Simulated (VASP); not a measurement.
**Which magnetic order does EuMg2Sb2 take?**

Aim: compare collinear orders of EuMg2Sb2. The start is a cell from a database of measured crystal structures.

Method: PBE, DFT+U (Eu f 6 eV), spin-polarised, from parallel moments; plane waves and PAW (Eu, Mg, Sb), in the first sound run; inputs show where later runs differ, in VASP 6.6.1.

## (1) Set-up

Symmetry: P-3m1, No. 164, trigonal system. The conventional cell has a = 4.695 Å, b = 4.695 Å, c = 7.724 Å, α = 90.00°, β = 90.00°, γ = 120.00°. Eu has 6 Sb at 3.34 Å nearest. Nearest to Mg lie 4 Sb at 2.86 to 2.92 Å. Sb has 4 Mg at 2.86 to 2.92 Å and 3 Eu at 3.34 Å nearest. Farther neighbours are not listed.

Structure file:

```cif
data_structure
_symmetry_space_group_name_H-M 'P 1'
_symmetry_Int_Tables_number 1
_cell_length_a 4.6950
_cell_length_b 4.6950
_cell_length_c 7.7240
_cell_angle_alpha 90.000
_cell_angle_beta 90.000
_cell_angle_gamma 120.000
_cell_volume 147.45
loop_
_atom_site_label
_atom_site_type_symbol
_atom_site_fract_x
_atom_site_fract_y
_atom_site_fract_z
_atom_site_occupancy
Eu1 Eu 0.00000 0.00000 0.00000 1
Mg2 Mg 0.33333 0.66667 0.63080 1
Mg3 Mg 0.66667 0.33333 0.36920 1
Sb4 Sb 0.66667 0.33333 0.74710 1
Sb5 Sb 0.33333 0.66667 0.25290 1
```

## (2) Magnetic order, 5 atoms, start order ferro

Each run starts from other signs of the moments at the same geometry and cutoff; gentle mixing helps it keep them. Any wave vector in a name is a fraction of the reciprocal vectors of the first cell as typed.

INCAR reads:

```
SYSTEM = EuMg2Sb2
PREC = Accurate
ENCUT = 420
EDIFF = 1E-06
NELM = 150
ISMEAR = -1
SIGMA = 0.15
LREAL = .FALSE.
ALGO = Normal
GGA = PE
NBANDS = 23
ISPIN = 2
MAGMOM = 7 0 0 0 0
LDAU = .TRUE.
LDAUTYPE = 2
LDAUL = 3 -1 -1
LDAUU = 6 0 0
LDAUJ = 0 0 0
LDAUPRINT = 1
LASPH = .TRUE.
LMAXMIX = 6
AMIX = 0.2
BMIX = 1E-04
AMIX_MAG = 0.8
BMIX_MAG = 1E-04
LORBIT = 11
LWAVE = .FALSE.
LCHARG = .TRUE.
KPAR = 4
```

POSCAR reads:

```
EuMg2Sb2
1.0
    4.6950000000      0.0000000000      0.0000000000
   -2.3475000000      4.0659892708      0.0000000000
    0.0000000000      0.0000000000      7.7240000000
Eu Mg Sb
1 2 2
Direct
    0.0000000000      0.0000000000      0.0000000000
    0.3333333333      0.6666666667      0.6308000000
    0.6666666667      0.3333333333      0.3692000000
    0.6666666667      0.3333333333      0.7471000000
    0.3333333333      0.6666666667      0.2529000000
```

KPOINTS reads:

```
Automatic mesh
0
Gamma
8 8 6
0 0 0
```

PAW data sets: Eu, Mg and Sb (PBE family, release 64).

The run is started by

```
$ mpirun -np 4 vasp_std
```

Output:

```text
[banner, memory and clock lines left out]
running    4 mpi-ranks, on    1 nodes
 distrk:  each k-point on    1 cores,    4 groups
 distr:  one band on    1 cores,    1 groups

 POSCAR found type information on POSCAR EuMgSb
 POSCAR found :  3 types and       5 ions
 LDA part: xc-table for (Slater+PW92), standard interpolation
 POSCAR, INCAR and KPOINTS ok, starting setup
 FFT: planning ... GRIDC
 FFT: planning ... GRID_SOFT
 FFT: planning ... GRID
 WAVECAR not read
 entering main loop
       N       E                     dE             d eps       ncg     rms          rms(c)
DAV:   1     0.202913591408E+03    0.20291E+03   -0.96265E+03  5177   0.291E+03
DAV:   2     0.232125242551E+02   -0.17970E+03   -0.15584E+03  6664   0.355E+02
DAV:   3    -0.163405857081E+02   -0.39553E+02   -0.38960E+02  6662   0.138E+02
DAV:   4    -0.200519941748E+02   -0.37114E+01   -0.37053E+01  8279   0.340E+01
DAV:   5    -0.202992040090E+02   -0.24721E+00   -0.24710E+00  8266   0.101E+01    0.320E+01
DAV:   6    -0.258459854164E+02   -0.55468E+01   -0.19517E+00  7661   0.222E+01    0.158E+01
DAV:   7    -0.257992979147E+02    0.46688E-01   -0.16133E+00  7989   0.341E+01    0.116E+01
DAV:   8    -0.257844691848E+02    0.14829E-01   -0.26827E-01  7867   0.121E+01    0.969E+00
DAV:   9    -0.257821964938E+02    0.22727E-02   -0.52022E-02  7121   0.146E+00    0.667E+00
DAV:  10    -0.257874438164E+02   -0.52473E-02   -0.55811E-02  7234   0.423E+00    0.439E+00
DAV:  11    -0.257926853437E+02   -0.52415E-02   -0.15680E-02  7261   0.156E+00    0.956E-01
DAV:  12    -0.257903790196E+02    0.23063E-02   -0.65353E-03  7821   0.198E+00    0.665E-01
DAV:  13    -0.257899912788E+02    0.38774E-03   -0.15151E-03  6864   0.278E-01    0.223E-01
DAV:  14    -0.257899472651E+02    0.44014E-04   -0.39221E-04  8253   0.259E-01    0.185E-01
DAV:  15    -0.257899322892E+02    0.14976E-04   -0.16265E-04  6158   0.748E-02    0.131E-01
DAV:  16    -0.257899326274E+02   -0.33820E-06   -0.38325E-05  8608   0.771E-02    0.130E-01
DAV:  17    -0.257899319393E+02    0.68802E-06   -0.91658E-06  6400   0.513E-02
   1 F= -.25789932E+02 E0= -.25783673E+02  d E =-.125174E-01  mag=     7.0008
```

Wall time 56 s (4 MPI ranks of AMD EPYC 9R45, shared host); peak memory 1.7 GiB; 3.1 min of CPU time.

Lines that name or quote the potential files are left out of all logs, and their timing lines are given in words.

Parts of OUTCAR (step 2):

```text
ion  position               nearest neighbor table
   1  0.000  0.000  0.000-   4 3.34   5 3.34   4 3.34   5 3.34   4 3.34   5 3.34
   2  0.333  0.667  0.631-   4 2.86   4 2.86   4 2.86   5 2.92   3 3.38   3 3.38   3 3.38
   3  0.667  0.333  0.369-   5 2.86   5 2.86   5 2.86   4 2.92   2 3.38   2 3.38   2 3.38
   4  0.667  0.333  0.747-   2 2.86   2 2.86   2 2.86   3 2.92   1 3.34   1 3.34   1 3.34
   5  0.333  0.667  0.253-   3 2.86   3 2.86   3 2.86   2 2.92   1 3.34   1 3.34   1 3.34

  LATTYP: Found a hexagonal cell.
 ALAT       =     4.6950000000
 C/A-ratio  =     1.6451544196

 Subroutine GETGRP returns: Found 12 space group operations
 (whereof 12 operations were pure point group operations)

The static configuration has the point symmetry D_3d.

 Found     50 irreducible k-points:

   k-points           NKPTS =     50   k-points in BZ     NKDIM =     50   number of bands    NBANDS=     23

   dimension x,y,z NGX =    32 NGY =   32 NGZ =   54
   dimension x,y,z NGXF=    64 NGYF=   64 NGZF=  108

   ENCUT  =  420.0 eV  30.87 Ry    5.56 a.u.   7.85  7.85 12.91*2*pi/ulx,y,z

   NELECT =      31.0000    total number of electrons

 k-points in reciprocal lattice and weights: Automatic mesh
   0.00000000  0.00000000  0.00000000       0.003
   0.12500000 -0.00000000  0.00000000       0.016
   0.25000000 -0.00000000  0.00000000       0.016
   0.37500000 -0.00000000  0.00000000       0.016
   0.50000000 -0.00000000  0.00000000       0.008
   0.12500000  0.12500000  0.00000000       0.016
   0.25000000  0.12500000  0.00000000       0.031
   0.37500000  0.12500000  0.00000000       0.031
   0.25000000  0.25000000  0.00000000       0.016
[...]
0.25000000  0.25000000  0.50000000       0.016
   0.37500000  0.25000000  0.50000000       0.016

atom =   1  type =  1  l = 3

 onsite density matrix

spin component  1

  0.9765 -0.0000  0.0000 -0.0007  0.0000 -0.0000 -0.0000
 -0.0000  0.9760 -0.0000 -0.0000  0.0010 -0.0000  0.0000
  0.0000 -0.0000  0.9768  0.0000  0.0000  0.0010 -0.0000
 -0.0007 -0.0000  0.0000  0.9779 -0.0000  0.0000 -0.0000
  0.0000  0.0010  0.0000 -0.0000  0.9768 -0.0000  0.0000
 -0.0000 -0.0000  0.0010  0.0000 -0.0000  0.9760  0.0000
 -0.0000  0.0000 -0.0000 -0.0000  0.0000  0.0000  0.9782

spin component  2

  0.0007  0.0000  0.0000  0.0006  0.0000  0.0000  0.0000
  0.0000  0.0013  0.0000  0.0000 -0.0003  0.0000 -0.0000
  0.0000  0.0000  0.0006  0.0000 -0.0000 -0.0003  0.0000
  0.0006  0.0000  0.0000  0.0006  0.0000  0.0000  0.0000
  0.0000 -0.0003 -0.0000  0.0000  0.0006  0.0000  0.0000
  0.0000  0.0000 -0.0003  0.0000  0.0000  0.0013  0.0000
  0.0000 -0.0000  0.0000  0.0000  0.0000  0.0000  0.0004

 occupancies and eigenvectors

  o =  0.0000  v =  0.0000  0.0000  0.0000  0.0000  0.0000  0.0000  0.0000 -0.6934 -0.0000  0.0000  0.7206  0.0000 -0.0000 -0.0000      0.0000  0.0000  0.0000  0.0000  0.0000  0.0000  0.0000  0.0000  0.0000  0.0000  0.0000  0.0000  0.0000  0.0000
  o =  0.0004  v =  0.0000  0.0000  0.0000  0.0000  0.0000  0.0000  0.0000  0.0000  0.0000  0.0000 -0.0000  0.0000  0.0000 -1.0000      0.0000  0.0000  0.0000  0.0000  0.0000  0.0000  0.0000  0.0000  0.0000  0.0000  0.0000  0.0000  0.0000  0.0000
  o =  0.0005  v =  0.0000  0.0000  0.0000  0.0000  0.0000  0.0000  0.0000 -0.0000  0.3417 -0.0000 -0.0000  0.9398 -0.0000  0.0000      0.0000  0.0000  0.0000  0.0000  0.0000  0.0000  0.0000  0.0000  0.0000  0.0000  0.0000  0.0000  0.0000  0.0000
  o =  0.0005  v =  0.0000  0.0000  0.0000  0.0000  0.0000  0.0000  0.0000  0.0000 -0.0000 -0.9398  0.0000 -0.0000 -0.3417 -0.0000      0.0000  0.0000  0.0000  0.0000  0.0000  0.0000  0.0000  0.0000  0.0000  0.0000  0.0000  0.0000  0.0000  0.0000
  o =  0.0013  v =  0.0000  0.0000  0.0000  0.0000  0.0000  0.0000  0.0000 -0.7206  0.0000 -0.0000 -0.6934 -0.0000  0.0000 -0.0000      0.0000  0.0000  0.0000  0.0000  0.0000  0.0000  0.0000  0.0000  0.0000  0.0000  0.0000  0.0000  0.0000  0.0000
  o =  0.0014  v =  0.0000  0.0000  0.0000  0.0000  0.0000  0.0000  0.0000  0.0000  0.9398 -0.0000  0.0000 -0.3417  0.0000 -0.0000      0.0000  0.0000  0.0000  0.0000  0.0000  0.0000  0.0000  0.0000  0.0000  0.0000  0.0000  0.0000  0.0000  0.0000
  o =  0.0014  v =  0.0000  0.0000  0.0000  0.0000  0.0000  0.0000  0.0000 -0.0000  0.0000  0.3417 -0.0000 -0.0000 -0.9398  0.0000      0.0000  0.0000  0.0000  0.0000  0.0000  0.0000  0.0000  0.0000  0.0000  0.0000  0.0000  0.0000  0.0000  0.0000
  o =  0.9753  v =  0.0000 -0.8258 -0.0000 -0.0000  0.5640  0.0001 -0.0000  0.0000  0.0000  0.0000  0.0000  0.0000  0.0000  0.0000      0.0000  0.0000  0.0000  0.0000  0.0000  0.0000  0.0000  0.0000  0.0000  0.0000  0.0000  0.0000  0.0000  0.0000
  o =  0.9753  v =  0.0000  0.0001 -0.5640 -0.0000 -0.0000  0.8258  0.0000  0.0000  0.0000  0.0000  0.0000  0.0000  0.0000  0.0000      0.0000  0.0000  0.0000  0.0000  0.0000  0.0000  0.0000  0.0000  0.0000  0.0000  0.0000  0.0000  0.0000  0.0000
  o =  0.9762  v =  0.9283 -0.0000 -0.0000  0.3719  0.0000 -0.0000  0.0000  0.0000  0.0000  0.0000  0.0000  0.0000  0.0000  0.0000      0.0000  0.0000  0.0000  0.0000  0.0000  0.0000  0.0000  0.0000  0.0000  0.0000  0.0000  0.0000  0.0000  0.0000
  o =  0.9775  v =  0.0000 -0.5640  0.0000 -0.0000 -0.8258  0.0000  0.0000  0.0000  0.0000  0.0000  0.0000  0.0000  0.0000  0.0000      0.0000  0.0000  0.0000  0.0000  0.0000  0.0000  0.0000  0.0000  0.0000  0.0000  0.0000  0.0000  0.0000  0.0000
  o =  0.9775  v = -0.0000 -0.0000 -0.8258  0.0000 -0.0000 -0.5640  0.0000  0.0000  0.0000  0.0000  0.0000  0.0000  0.0000  0.0000      0.0000  0.0000  0.0000  0.0000  0.0000  0.0000  0.0000  0.0000  0.0000  0.0000  0.0000  0.0000  0.0000  0.0000
  o =  0.9782  v =  0.3719 -0.0000 -0.0000 -0.9283 -0.0000 -0.0000 -0.0000  0.0000  0.0000  0.0000  0.0000  0.0000  0.0000  0.0000      0.0000  0.0000  0.0000  0.0000  0.0000  0.0000  0.0000  0.0000  0.0000  0.0000  0.0000  0.0000  0.0000  0.0000
  o =  0.9782  v = -0.0000 -0.0000  0.0000  0.0000 -0.0000  0.0000 -1.0000  0.0000  0.0000  0.0000  0.0000  0.0000  0.0000  0.0000      0.0000  0.0000  0.0000  0.0000  0.0000  0.0000  0.0000  0.0000  0.0000  0.0000  0.0000  0.0000  0.0000  0.0000

 average (electrostatic) potential at core
       1 -37.2004       2 -38.1070       3 -38.1070       4 -87.8336       5 -87.8336

 E-fermi :   4.1102

 spin component 1
 k-point     1 :       0.0000    0.0000    0.0000
  band No.  band energies     occupation
    ...
     15       2.6149      0.99995
     16       2.6452      0.99994
     17       3.8362      0.86144
     18       3.8362      0.86144
     19       3.9056      0.79651
     20       5.2852      0.00040
     21       5.3519      0.00025
     22       5.7817      0.00001
     23       6.0808      0.00000

 k-point     2 :       0.1250   -0.0000    0.0000
  band No.  band energies     occupation
    ...
     15       2.6232      0.99995
     16       2.6833      0.99993
     17       3.0509      0.99914
     18       3.5705      0.97336
     19       3.6580      0.95324
     20       5.4852      0.00010
     21       5.6130      0.00004
     22       6.2301      0.00000
     23       6.4123      0.00000

 k-point     3 :       0.2500   -0.0000    0.0000
  band No.  band energies     occupation
    ...
     15       2.6225      0.99995
     16       2.6913      0.99992
     17       2.7148      0.99991
     18       3.1271      0.99858
     19       3.1464      0.99838
     20       4.9818      0.00299
     21       5.9728      0.00000
     22       6.7024      0.00000
     23       6.9863      0.00000

 k-point     4 :       0.3750   -0.0000    0.0000
  band No.  band energies     occupation
    ...
     15       2.6229      0.99995
     16       2.6343      0.99995
     17       2.6854      0.99993
     18       2.7428      0.99989
     19       2.8417      0.99979
     20       4.5434      0.05276
     21       6.2734      0.00000
     22       6.7152      0.00000
     23       7.1971      0.00000

 k-point     5 :       0.5000   -0.0000    0.0000
  band No.  band energies     occupation
    ...
     15       2.6200      0.99995
     16       2.6249      0.99995
     17       2.6261      0.99995
     18       2.6700      0.99993
     19       2.7910      0.99985
     20       4.3852      0.13789
     21       6.2175      0.00000
     22       6.5607      0.00000
     23       7.8176      0.00000

 k-point     6 :       0.1250    0.1250    0.0000
  band No.  band energies     occupation
    ...
     15       2.6260      0.99995
     16       2.6878      0.99992
     17       2.7453      0.99989
     18       3.0116      0.99934
     19       3.4824      0.98501
     20       5.5333      0.00008
     21       5.8539      0.00001
     22       6.2108      0.00000
     23       6.6792      0.00000

  Total        1.0607317      1.0607317      0.8140345      0.0000000      0.0000000      0.0000000
  in kB       11.5258251     11.5258251      8.8452337      0.0000000      0.0000000      0.0000000
  external PRESSURE =      10.6322946 kB  Pullay stress =       0.0000000 kB

  energy-cutoff  :      420.00
  volume of cell :      147.45
      direct lattice vectors                 reciprocal lattice vectors
     4.695000000  0.000000000  0.000000000     0.212992545  0.122971303  0.000000000
    -2.347500000  4.065989271  0.000000000     0.000000000  0.245942607  0.000000000
     0.000000000  0.000000000  7.724000000     0.000000000  0.000000000  0.129466598

 POSITION                                       TOTAL-FORCE (eV/Angst)
 -----------------------------------------------------------------------------------
      0.00000      0.00000      0.00000        -0.000000      0.000000      0.000000
     -0.00000      2.71066      4.87230        -0.000000      0.000000     -0.052194
      2.34750      1.35533      2.85170         0.000000      0.000000      0.052194
      2.34750      1.35533      5.77060        -0.000000      0.000000      0.029014
     -0.00000      2.71066      1.95340         0.000000      0.000000     -0.029014
 -----------------------------------------------------------------------------------
    total drift:                                0.000000      0.000000     -0.000000

  FREE ENERGIE OF THE ION-ELECTRON SYSTEM (eV)
  ---------------------------------------------------
  free  energy   TOTEN  =       -25.7899319393 eV

  energy  without entropy=      -25.7774145468  energy(sigma->0) =      -25.78367324

 total charge
# of ion       s       p       d       f       tot
--------------------------------------------------
    1        2.031   5.768   0.240   6.836  14.875
    2        0.178   0.133   0.021   0.000   0.333
    3        0.178   0.133   0.021   0.000   0.333
    4        1.109   1.439   0.009   0.000   2.557
    5        1.109   1.439   0.009   0.000   2.557
--------------------------------------------------
tot          4.607   8.912   0.300   6.836  20.655

 magnetization (x)
# of ion       s       p       d       f       tot
--------------------------------------------------
    1       -0.014  -0.117   0.048   6.826   6.743
    2       -0.001  -0.002  -0.000   0.000  -0.003
    3       -0.001  -0.002  -0.000   0.000  -0.003
    4       -0.004  -0.019   0.001   0.000  -0.022
    5       -0.004  -0.019   0.001   0.000  -0.022
--------------------------------------------------
tot         -0.024  -0.158   0.049   6.826   6.693

[... 6 further parts left out ...]
```

The cell holds one magnetic atom, so no antiferromagnetic order fits into it. The gap is read on the k-mesh alone, so it is an upper bound where the band edges lie off the mesh.

This step gave:

```
electronic cycles                                 : 17
electrons                                         : 31
free energy (TOTEN)                               : -25.79 eV
energy at zero smearing                           : -25.78 eV
Fermi energy                                      : 4.110 eV
moment of the cell, from the last line of the log : 7.001 μB
metallic                                          : no
gap on the k-mesh                                 : 0.4796 eV
least direct gap on the k-mesh                    : 1.322 eV
```

Spin moment in the PAW sphere by atom:

```csv
atom,spin moment in the PAW sphere (μB)
Eu1,6.74
Mg2,0.00
Mg3,0.00
Sb4,-0.02
Sb5,-0.02
```

Force by atom:

```csv
atom,x (eV/Å),y (eV/Å),z (eV/Å),size
Eu1,0.0000,0.0000,0.0000,0.0000
Mg2,0.0000,0.0000,-0.0522,0.0522
Mg3,0.0000,0.0000,0.0522,0.0522
Sb4,0.0000,0.0000,0.0290,0.0290
Sb5,0.0000,0.0000,-0.0290,0.0290
```

Spin density in the ac plane at fractional y = 0.333, with atoms of Mg and Sb within 0.2 Å of it.

Ten even steps from '_' (-0.60 × 1e-2 e/Å³) to '@' (1.65 × 1e-2 e/Å³), each cell a mean:
```
**%%@@%%**++==--::::::----==
++**##**++==--::......::--==
==++++++====--..______..::--
--======----::__________..--
----------::....::--::....::
::::----::::....--==--......
::::::::::......::--::......
::::::::::......::::::......
::::::::::........::::......
::::::::::::::::::::::::::::
::::::::::::::::::::::::::::
::::::::::::::::::::::::::::
::::::::::::::::::::::::::::
::::::::::::::::::::::::::::
::::::::::::::::::::::::::::
::::::::::::::::::::::::::..
::::::::::::::::::::::::::::
::------::::::::::::::::::::
----==------::::::::::::::--
====++++==------------------
++**##**++==--------------==
**%%@@%%**++==------------==
##%%@@@@##++==----------====
```
Columns run along a (4.7 Å), rows up along c (7.7 Å). Atoms in or near the plane, at fractional coordinates: Mg at (0.67, 0.37), Sb at (0.67, 0.75).

Valence density in the ac plane at fractional y = 0.333, with atoms of Mg and Sb within 0.2 Å of it. It is the smooth field of the valence electrons, not physical close to the nuclei.

Ten even steps from '0' (-0.33 e/Å³) to '9' (0.38 e/Å³), each cell a mean:
```
55665555566555
55555566777665
55555678999876
65555689999987
65556799635997
65556799402898
65556799635998
65556789989987
55555678999876
55555567888766
55555556676665
55555555666555
55555555555555
55555555545555
66666655545556
66666665555566
67777665555566
67776665555556
66776655555556
66666555555555
56665555555555
56665555555555
56665555555555
```
Columns run along a (4.7 Å), rows up along c (7.7 Å). Atoms in or near the plane, at fractional coordinates: Mg at (0.67, 0.37), Sb at (0.67, 0.75).

The largest moment at the end is 6.74 μB, and the moments of the cell sum to 7.00 μB.

(Continued in part 2 of 4.)

[Lines on the potential files, build, host, timing and source positions are cut from VASP's logs without a mark.]

[Logs are printed without paths, hosts, clocks, repeated set-up lines and the standing remarks that a program may print on its own settings, such as how far it seeks lower states.]

[Hosts, paths, dates, database ids (printed as entryN), source tags and the programs' standing remarks are cut or masked in the printed files.]

[Runs that stopped without an error message from VASP are left out.]

[In band tables of VASP the shares of atoms and orbitals are scaled to a sum of 1 inside the atoms' spheres.]
